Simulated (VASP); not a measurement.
# SnP3 (R-3m) in VASP: notebook

Runs on SnP3. Level: r2SCAN. Tasks: single point.

Everything below comes from runs of VASP 6.6.1. Logs are shortened: lines on timing, memory, paths and dates and some standing lists are left out, and cuts for length are marked.

### Step 1. The cell of the first run

The structure is trigonal, space group R-3m (No. 166). Conventional cell: a = 7.477 Å, b = 7.477 Å, c = 10.652 Å, α = 90.00°, β = 90.00°, γ = 120.00°. P (site symmetry m) has 2 P at 2.25 Å and 2 Sn at 2.70 to 2.96 Å within 3.0 Å. Sn (site symmetry 3m) has 6 P at 2.70 to 2.96 Å within 3.6 Å.

### Step 2. Single point, r2SCAN

File POSCAR:

```
SnP3
1.0
    3.7382500000      2.1582800000      3.5507120000
   -3.7382500000      2.1582800000      3.5507120000
    0.0000000000     -4.3165610000      3.5507120000
P Sn
6 2
Direct
    0.7967000000      0.2550000000      0.7967000000
    0.7967000000      0.7967000000      0.2550000000
    0.2550000000      0.7967000000      0.7967000000
    0.2033000000      0.7450000000      0.2033000000
    0.7450000000      0.2033000000      0.2033000000
    0.2033000000      0.2033000000      0.7450000000
    0.2576000000      0.2576000000      0.2576000000
    0.7424000000      0.7424000000      0.7424000000
```

File INCAR.step1:

```
SYSTEM = SnP3
ALGO = Normal
EDIFF = 1E-4
ENCUT = 520
GGA = PE
ISMEAR = -1
LASPH = .True.
LCHARG = .False.
LREAL = .False.
LWAVE = .True.
NBANDS = 39
NELM = 60
PREC = Accurate
SIGMA = 0.0151
```

File INCAR.step2:

```
SYSTEM = SnP3
ALGO = Normal
EDIFF = 1E-6
ENCUT = 520
ISIF = 2
ISMEAR = -1
ISTART = 1
LASPH = .True.
LCHARG = .False.
LMIXTAU = .True.
LREAL = .False.
LWAVE = .False.
METAGGA = R2SCAN
NBANDS = 39
NELM = 60
PREC = Accurate
SIGMA = 0.0151
```

File KPOINTS:

```
k-points
0
Gamma
  3 3 3
  0 0 0
```

Potentials or basis: VASP PAW PBE potentials, release 64 (P, Sn_d).

Launch:

```
> cat potpaw_PBE.64/P/POTCAR potpaw_PBE.64/Sn_d/POTCAR > POTCAR
> cp INCAR.step1 INCAR
> mpirun -np 1 vasp_std > vasp.out
> cp INCAR.step2 INCAR
> mpirun -np 1 vasp_std > vasp.out
```

OUTCAR:

```text
SYSTEM = SnP3
   EDIFF = 1E-6
   ENCUT = 520
   ISIF = 2
   ISMEAR = -1
   ISTART = 1
   LASPH = .True.
   LREAL = .False.
   METAGGA = R2SCAN
   NELM = 60
   PREC = Accurate

 ion  position               nearest neighbor table
   1  0.797  0.255  0.797-   6 2.25   5 2.25   8 2.70   8 2.96
   2  0.797  0.797  0.255-   4 2.25   5 2.25   8 2.70   8 2.96
   3  0.255  0.797  0.797-   6 2.25   4 2.25   8 2.70   8 2.96
   4  0.203  0.745  0.203-   2 2.25   3 2.25   7 2.70   7 2.96
   5  0.745  0.203  0.203-   2 2.25   1 2.25   7 2.70   7 2.96
   6  0.203  0.203  0.745-   1 2.25   3 2.25   7 2.70   7 2.96
   7  0.258  0.258  0.258-   4 2.70   5 2.70   6 2.70   4 2.96   5 2.96   6 2.96
   8  0.742  0.742  0.742-   1 2.70   3 2.70   2 2.70   1 2.96   3 2.96   2 2.96

  LATTYP: Found a trigonal (rhomboedric) cell.
 ALAT       =     5.5892982184
 COS(alpha) =     0.1053515464

  Lattice vectors:

 A1 = (   3.7382500000,   2.1582800000,   3.5507120000)
 A2 = (  -3.7382500000,   2.1582800000,   3.5507120000)
 A3 = (   0.0000000000,  -4.3165610000,   3.5507120000)

Analysis of symmetry for initial positions (statically):
=====================================================================
 Subroutine PRICEL returns:
 Original cell was already a primitive cell.

 Routine SETGRP: Setting up the symmetry group for a
 trigonal (rhombohedral) supercell.

 Subroutine GETGRP returns: Found 12 space group operations
 (whereof 12 operations were pure point group operations)
 out of a pool of 12 trial point group operations.

The static configuration has the point symmetry D_3d.

Analysis of symmetry for dynamics (positions and initial velocities):
=====================================================================
 Subroutine PRICEL returns:
 Original cell was already a primitive cell.

 Routine SETGRP: Setting up the symmetry group for a
 trigonal (rhombohedral) supercell.

 Subroutine GETGRP returns: Found 12 space group operations
 (whereof 12 operations were pure point group operations)
 out of a pool of 12 trial point group operations.

The dynamic configuration has the point symmetry D_3d.

 Subroutine INISYM returns: Found 12 space group operations
 (whereof 12 operations are pure point group operations),
 and found     1 'primitive' translations

----------------------------------------------------------------------------------------

                                     Primitive cell

  volume of cell :     171.8869

  direct lattice vectors                    reciprocal lattice vectors
     3.738250000  2.158280000  3.550712000     0.133752424  0.077221973  0.093877892
    -3.738250000  2.158280000  3.550712000    -0.133752424  0.077221973  0.093877892
     0.000000000 -4.316561000  3.550712000     0.000000000 -0.154443947  0.093877871

  length of vectors
     5.589297033  5.589297033  5.589298218     0.180737386  0.180737386  0.180737344

  position of ions in fractional coordinates (direct lattice)
     0.796700000  0.255000000  0.796700000
     0.796700000  0.796700000  0.255000000
     0.255000000  0.796700000  0.796700000
     0.203300000  0.745000000  0.203300000
     0.745000000  0.203300000  0.203300000
     0.203300000  0.203300000  0.745000000
     0.257600000  0.257600000  0.257600000
     0.742400000  0.742400000  0.742400000

  ion indices of the primitive-cell ions
   primitive index   ion index
                 1           1
                 2           2
                 3           3
                 4           4
                 5           5
                 6           6
                 7           7
                 8           8

----------------------------------------------------------------------------------------

 KPOINTS: k-points

Automatic generation of k-mesh.
 Grid dimensions read from file:
 generate k-points for:    3    3    3

 Generating k-lattice:

  Cartesian coordinates                     Fractional coordinates (reciprocal lattice)
     0.044584141  0.025740658  0.031292631     0.333333333  0.000000000 -0.000000000
    -0.044584141  0.025740658  0.031292631     0.000000000  0.333333333 -0.000000000
     0.000000000 -0.051481316  0.031292624    -0.000000000 -0.000000000  0.333333333

  Length of vectors
     0.060245795  0.060245795  0.060245781

  Shift w.r.t. Gamma in fractional coordinates (k-lattice)
     0.000000000  0.000000000  0.000000000

 Subroutine IBZKPT returns following result:
 ===========================================

 Found      6 irreducible k-points:

 Following reciprocal coordinates:
            Coordinates               Weight
  0.000000  0.000000  0.000000      1.000000
  0.333333 -0.000000  0.000000      6.000000
  0.333333  0.333333  0.000000      6.000000
 -0.333333  0.333333  0.000000      6.000000
  0.333333  0.333333  0.333333      2.000000
 -0.333333  0.333333  0.333333      6.000000
   k-points           NKPTS =      6   k-points in BZ     NKDIM =      6   number of bands    NBANDS=     39
[... 41 lines left out ...]
   LORBIT       =      0    0 simple, 1 ext, 2 COOP (PROOUT), +10 PAW based schemes
   METAGGA = R2SCAN    functional components
   LHFCALC =     F    Hartree Fock is set to
   AEXX    =    0.0000 exact exchange contribution
   IVDW    =     0    specifies the selected vdW correction
   LEPSILON=     F    determine dielectric tensor
   LRPA    =     F    only Hartree local field effects (RPA)
 non-spin polarized calculation
  energy-cutoff  :      520.00
  volume of cell :      171.89
 maximum number of plane-waves:      4647
 NGX is ok and might be reduce to    42
   NGX = 21   NGY = 21   NGZ = 21

 number of electron      58.0000004 magnetization

 Free energy of the ion-electron system (eV)
  ---------------------------------------------------
  ext. energy  EPLUGINS =         0.00000000
  ---------------------------------------------------
  free energy    TOTEN  =      -103.40695795 eV

  energy without entropy =     -103.39857504  energy(sigma->0) =     -103.40276650

 E-fermi :   6.8281     XC(G=0): -10.4479

 val. band max:        6.8233570607   @ k =  -0.3333   0.3333   0.3333
 cond. band min:       6.8442757312   @ k =   0.3333  -0.0000   0.0000
 fundamental gap:      0.0209186706
 Fermi energy:         6.8281100642

 k-point     1 :       0.0000    0.0000    0.0000
  band No.  band energies     occupation
      1     -15.5878      2.00000
      2     -15.5878      2.00000
      3     -15.5782      2.00000
      4     -15.5782      2.00000
      5     -15.5433      2.00000
      6     -15.5433      2.00000
[... 31 lines left out ...]
     38      13.2304      0.00000
     39      13.2304      0.00000

 k-point     2 :       0.3333   -0.0000    0.0000
  band No.  band energies     occupation
      1     -15.5856      2.00000
      2     -15.5827      2.00000
      3     -15.5802      2.00000
      4     -15.5770      2.00000
      5     -15.5419      2.00000
      6     -15.5416      2.00000
[... 31 lines left out ...]
     38      11.5022      0.00000
     39      12.1630      0.00000

 k-point     3 :       0.3333    0.3333    0.0000
  band No.  band energies     occupation
      1     -15.5844      2.00000
      2     -15.5797      2.00000
      3     -15.5786      2.00000
      4     -15.5765      2.00000
      5     -15.5438      2.00000
      6     -15.5410      2.00000
[... 31 lines left out ...]
     38      10.8393      0.00000
     39      11.1804      0.00000

 k-point     4 :      -0.3333    0.3333    0.0000
  band No.  band energies     occupation
      1     -15.5824      2.00000
      2     -15.5813      2.00000
      3     -15.5788      2.00000
      4     -15.5768      2.00000
      5     -15.5425      2.00000
      6     -15.5420      2.00000
[... 31 lines left out ...]
     38      11.0301      0.00000
     39      11.1154      0.00000

 k-point     5 :       0.3333    0.3333    0.3333
  band No.  band energies     occupation
      1     -15.5801      2.00000
      2     -15.5801      2.00000
      3     -15.5761      2.00000
      4     -15.5761      2.00000
      5     -15.5423      2.00000
      6     -15.5423      2.00000
[... 31 lines left out ...]
     38       9.5565      0.00000
     39      10.3973      0.00000

 k-point     6 :      -0.3333    0.3333    0.3333
  band No.  band energies     occupation
      1     -15.5798      2.00000
      2     -15.5787      2.00000
      3     -15.5775      2.00000
      4     -15.5767      2.00000
      5     -15.5427      2.00000
      6     -15.5420      2.00000
[... 31 lines left out ...]
     38      10.0938      0.00000
     39      10.3135      0.00000

------------------------ aborting loop because EDIFF is reached ----------------------------------------

  FORCE on cell =-STRESS in cart. coord.  units (eV):
  Direction    XX          YY          ZZ          XY          YZ          ZX
  --------------------------------------------------------------------------------------
  -------------------------------------------------------------------------------------
  Total       -2.6384070     -2.6384086     -2.0044231      0.0000000      0.0000002      0.0000000
  in kB      -24.5928846    -24.5929003    -18.6834509      0.0000000      0.0000018      0.0000000
  external PRESSURE =     -22.6230786 kB  Pullay stress =       0.0000000 kB

 VOLUME and BASIS-vectors are now :
 -----------------------------------------------------------------------------
  energy-cutoff  :      520.00
  volume of cell :      171.89
      direct lattice vectors                 reciprocal lattice vectors
     3.738250000  2.158280000  3.550712000     0.133752424  0.077221973  0.093877892
    -3.738250000  2.158280000  3.550712000    -0.133752424  0.077221973  0.093877892
     0.000000000 -4.316561000  3.550712000     0.000000000 -0.154443947  0.093877871

 POSITION                                       TOTAL-FORCE (eV/Angst)
 -----------------------------------------------------------------------------------
      2.02501     -1.16914      6.56314         0.320558     -0.185074      0.537788
      0.00000      2.33828      6.56314         0.000000      0.370149      0.537788
     -2.02501     -1.16914      6.56314        -0.320558     -0.185074      0.537788
     -2.02501      1.16914      4.08900        -0.320558      0.185074     -0.537788
      2.02501      1.16914      4.08900         0.320558      0.185074     -0.537788
      0.00000     -2.33828      4.08900         0.000000     -0.370149     -0.537788
      0.00000     -0.00000      2.74399         0.000000      0.000000     -0.078797
      0.00000     -0.00000      7.90815         0.000000     -0.000000      0.078797
 -----------------------------------------------------------------------------------
    total drift:                               -0.000000      0.000000     -0.000000

  FREE ENERGIE OF THE ION-ELECTRON SYSTEM (eV)
  ---------------------------------------------------
  free  energy   TOTEN  =      -103.4069579492 eV

  energy  without entropy=     -103.3985750426  energy(sigma->0) =     -103.40276650
```

Wall time 2.4 min (1 thread of Intel Xeon Platinum 8259CL at 2.50GHz (Skylake/Cascade Lake), shared host); peak memory 0.28 GiB.

What came out:

* Free energy: -103.4070 eV
* Pressure: -2.3 GPa
* Largest force: 0.653 eV/Å
* Band gap on the k mesh: zero (band 29 reaches 6.82 eV, above the bottom of band 30 at 4.97 eV)

Forces in eV/Å, atoms in the order of the input:
```
P    0.321 -0.185  0.538
P    0.000  0.370  0.538
P   -0.321 -0.185  0.538
P   -0.321  0.185 -0.538
P    0.321  0.185 -0.538
P    0.000 -0.370 -0.538
Sn   0.000  0.000 -0.079
Sn   0.000  0.000  0.079
```

Levels at points of the mesh, in eV from the Fermi level:
```csv
k point,band 26,band 27,band 28,band 29,band 30,band 31,band 32,band 33
"(0.00, 0.00, 0.00)",-3.47,-3.01,-1.95,-1.85,-1.85,1.53,1.53,1.81
```

Caveat: the k points lie up to 0.38 Å⁻¹ apart; the PAW data sets were made with another functional, which shifts forces and pressure a little; spin-orbit coupling is left out, which moves the levels of the heavy elements.

### Step 3. Single point, r2SCAN

POSCAR is that of step 2.

File INCAR.step1:

```
PREC = Accurate ; ENCUT = 520
ISMEAR = -1 ; SIGMA = 0.0151
LREAL = False ; LASPH = True
NELM = 80 ; NBANDS = 39
GGA = PE ; ALGO = Normal
EDIFF = 1E-4 ; LWAVE = True
LCHARG = False
```

File INCAR.step2:

```
PREC = Accurate ; ENCUT = 520
EDIFF = 1E-7 ; ISMEAR = -1
SIGMA = 0.0151 ; LREAL = False
LASPH = True ; NELM = 80
ALGO = Normal ; ISIF = 2
LWAVE = False ; LCHARG = False
METAGGA = R2SCAN ; LMIXTAU = True
NBANDS = 39 ; ISTART = 1
```

File KPOINTS:

```
Automatic mesh
0
Gamma
  3 3 3
  0.5 0.5 0.5
```

Potentials or basis: VASP PAW PBE potentials, release 64 (P, Sn_d).

Launch:

```
> cat potpaw_PBE.64/P/POTCAR potpaw_PBE.64/Sn_d/POTCAR > POTCAR
> cp INCAR.step1 INCAR
> mpirun -np 1 vasp_std > vasp.out
> cp INCAR.step2 INCAR
> mpirun -np 1 vasp_std > vasp.out
```

Run time: 2.7 min. Hardware: 1 thread of Intel Xeon Platinum 8259CL at 2.50GHz (Skylake/Cascade Lake), shared host; peak memory 0.29 GiB.

The run converged. Its results:

| Property | Result |
| --- | --- |
| Free energy | -103.5358 eV |
| Pressure | -2.2 GPa |
| Largest force | 0.323 eV/Å |
| Band gap on the k mesh | zero (band 29 reaches 7.53 eV, above the bottom of band 30 at 6.01 eV) |

Forces on the atoms (eV/Å):
```
P    0.190 -0.110  0.237
P    0.000  0.220  0.237
P   -0.190 -0.110  0.237
P   -0.190  0.110 -0.237
P    0.190  0.110 -0.237
P    0.000 -0.220 -0.237
Sn   0.000  0.000  0.028
Sn   0.000  0.000 -0.028
```

Stress tensor (GPa, compression positive):
```
-2.42  0.00  0.00
 0.00 -2.42  0.00
 0.00  0.00 -1.66
```

Levels at points of the mesh, in eV from the Fermi level:
```tsv
k point	band 26	band 27	band 28	band 29	band 30	band 31	band 32	band 33
(0.50, 0.50, 0.50)	-1.11	-0.62	-0.62	0.84	0.85	0.87	0.87	0.96
```

Caveat: the k points lie up to 0.38 Å⁻¹ apart; the PAW data sets were made with another functional, which shifts forces and pressure a little; spin-orbit coupling is left out, which moves the levels of the heavy elements.

### Step 4. Single point, r2SCAN

POSCAR is that of step 3.

File INCAR.step1:

```
PREC = Accurate
ENCUT = 520
ISMEAR = -1
SIGMA = 0.0151
LREAL = F
LASPH = T
NELM = 60
NBANDS = 39
GGA = PE
ALGO = Normal
EDIFF = 1E-4
LWAVE = T
LCHARG = F
```

File INCAR.step2:

```
PREC = Accurate
ENCUT = 520
EDIFF = 1E-6
ISMEAR = -1
SIGMA = 0.0151
LREAL = F
LASPH = T
NELM = 60
ALGO = Normal
ISIF = 2
LWAVE = F
LCHARG = F
METAGGA = R2SCAN
LMIXTAU = T
NBANDS = 39
ISTART = 1
```

File KPOINTS:

```
regular mesh
0
Gamma
  3 3 3
```

Launch:

```
> cat potpaw_PBE.64/P/POTCAR potpaw_PBE.64/Sn_d/POTCAR > POTCAR
> cp INCAR.step1 INCAR
> mpirun -np 1 vasp_std > vasp.out
> cp INCAR.step2 INCAR
> mpirun -np 1 vasp_std > vasp.out
```

It took 2.5 min on 1 thread of Intel Xeon Platinum 8259CL at 2.50GHz (Skylake/Cascade Lake), shared host; peak memory 0.28 GiB.

The run converged. Its results:

```yaml
Free_energy: -103.4070 eV
Pressure: -2.3 GPa
Largest_force: 0.653 eV/Å
Band_gap_on_the_k_mesh: zero (band 29 reaches 6.82 eV, above the bottom of band 30 at 4.97 eV)
```

Forces on the atoms (eV/Å):
```
P    0.321 -0.185  0.538
P    0.000  0.370  0.538
P   -0.321 -0.185  0.538
P   -0.321  0.185 -0.538
P    0.321  0.185 -0.538
P    0.000 -0.370 -0.538
Sn   0.000  0.000 -0.079
Sn   0.000  0.000  0.079
```

Stress tensor (GPa, compression positive):
```
-2.46  0.00  0.00
 0.00 -2.46  0.00
 0.00  0.00 -1.87
```

Levels at points of the mesh, in eV from the Fermi level:
| k point | band 26 | band 27 | band 28 | band 29 | band 30 | band 31 | band 32 | band 33 |
| --- | --- | --- | --- | --- | --- | --- | --- | --- |
| (0.00, 0.00, 0.00) | -3.47 | -3.01 | -1.95 | -1.85 | -1.85 | 1.53 | 1.53 | 1.81 |

Caveat: the k points lie up to 0.38 Å⁻¹ apart; the PAW data sets were made with another functional, which shifts forces and pressure a little; spin-orbit coupling is left out, which moves the levels of the heavy elements.

### Step 5. Single point, r2SCAN

POSCAR is that of step 4.

File INCAR.step1:

```
ALGO = Normal
EDIFF = 1E-4
ENCUT = 520
GGA = PE
ISMEAR = -1
LASPH = True
LCHARG = False
LREAL = False
LWAVE = True
NBANDS = 39
NELM = 100
PREC = Accurate
SIGMA = 0.0151
```

File INCAR.step2:

```
ALGO = Normal
EDIFF = 1E-6
ENCUT = 520
ISIF = 2
ISMEAR = -1
ISTART = 1
LASPH = True
LCHARG = False
LMIXTAU = True
LREAL = False
LWAVE = False
METAGGA = R2SCAN
NBANDS = 39
NELM = 100
PREC = Accurate
SIGMA = 0.0151
```

File KPOINTS:

```
k-points
0
Gamma
  5 5 5
```

Launch:

```
> cat potpaw_PBE.64/P/POTCAR potpaw_PBE.64/Sn_d/POTCAR > POTCAR
> cp INCAR.step1 INCAR
> mpirun -np 1 vasp_std > vasp.out
> cp INCAR.step2 INCAR
> mpirun -np 1 vasp_std > vasp.out
```

Run time: 8.7 min. Hardware: 1 thread of Oxide Virtual Turin-like, shared host; peak memory 0.3 GiB.

It converged, with:

| Quantity | Value |
| --- | --- |
| Free energy | -103.4876 eV |
| Pressure | -1.9 GPa |
| Largest force | 0.544 eV/Å |
| Band gap on the k mesh | zero (band 29 reaches 7.31 eV, above the bottom of band 30 at 4.98 eV) |

Forces on the atoms (eV/Å):
```
P    0.291 -0.168  0.428
P    0.000  0.336  0.428
P   -0.291 -0.168  0.428
P   -0.291  0.168 -0.428
P    0.291  0.168 -0.428
P    0.000 -0.336 -0.428
Sn   0.000  0.000  0.016
Sn   0.000  0.000 -0.016
```

Stress tensor (GPa, compression positive):
```
-2.23  0.00  0.00
 0.00 -2.23  0.00
 0.00  0.00 -1.35
```

Levels at points of the mesh, in eV from the Fermi level:
| k point | band 25 | band 26 | band 27 | band 28 | band 29 | band 30 | band 31 | band 32 | band 33 | band 34 |
| --- | --- | --- | --- | --- | --- | --- | --- | --- | --- | --- |
| (0.00, 0.00, 0.00) | -3.54 | -3.54 | -3.08 | -1.98 | -1.91 | -1.91 | 1.47 | 1.47 | 1.75 | 2.31 |

Caveat: the PAW data sets were made with another functional, which shifts forces and pressure a little; spin-orbit coupling is left out, which moves the levels of the heavy elements.

### Step 6. The runs side by side

| k mesh | gap on the mesh (eV) | pressure (GPa) | largest force (eV/Å) |
| --- | --- | --- | --- |
| 3 × 3 × 3 | none | -2.3 | 0.65 |
| 3 × 3 × 3, shifted | none | -2.2 | 0.32 |
| 5 × 5 × 5 | none | -1.9 | 0.54 |

Alike in all rows: task single point; level r2SCAN; potentials or basis VASP PAW PBE potentials, release 64 (P, Sn_d); no spin polarisation; cell as given; cutoff (eV) 520; smearing fermi-dirac 0.0151 eV.

Caveats: some runs use coarse meshes; the PAW data sets were made with another functional, which shifts forces and pressure a little; spin-orbit coupling is left out, which moves the levels of the heavy elements.

Absolute energies hang on the potentials; compare differences alone.
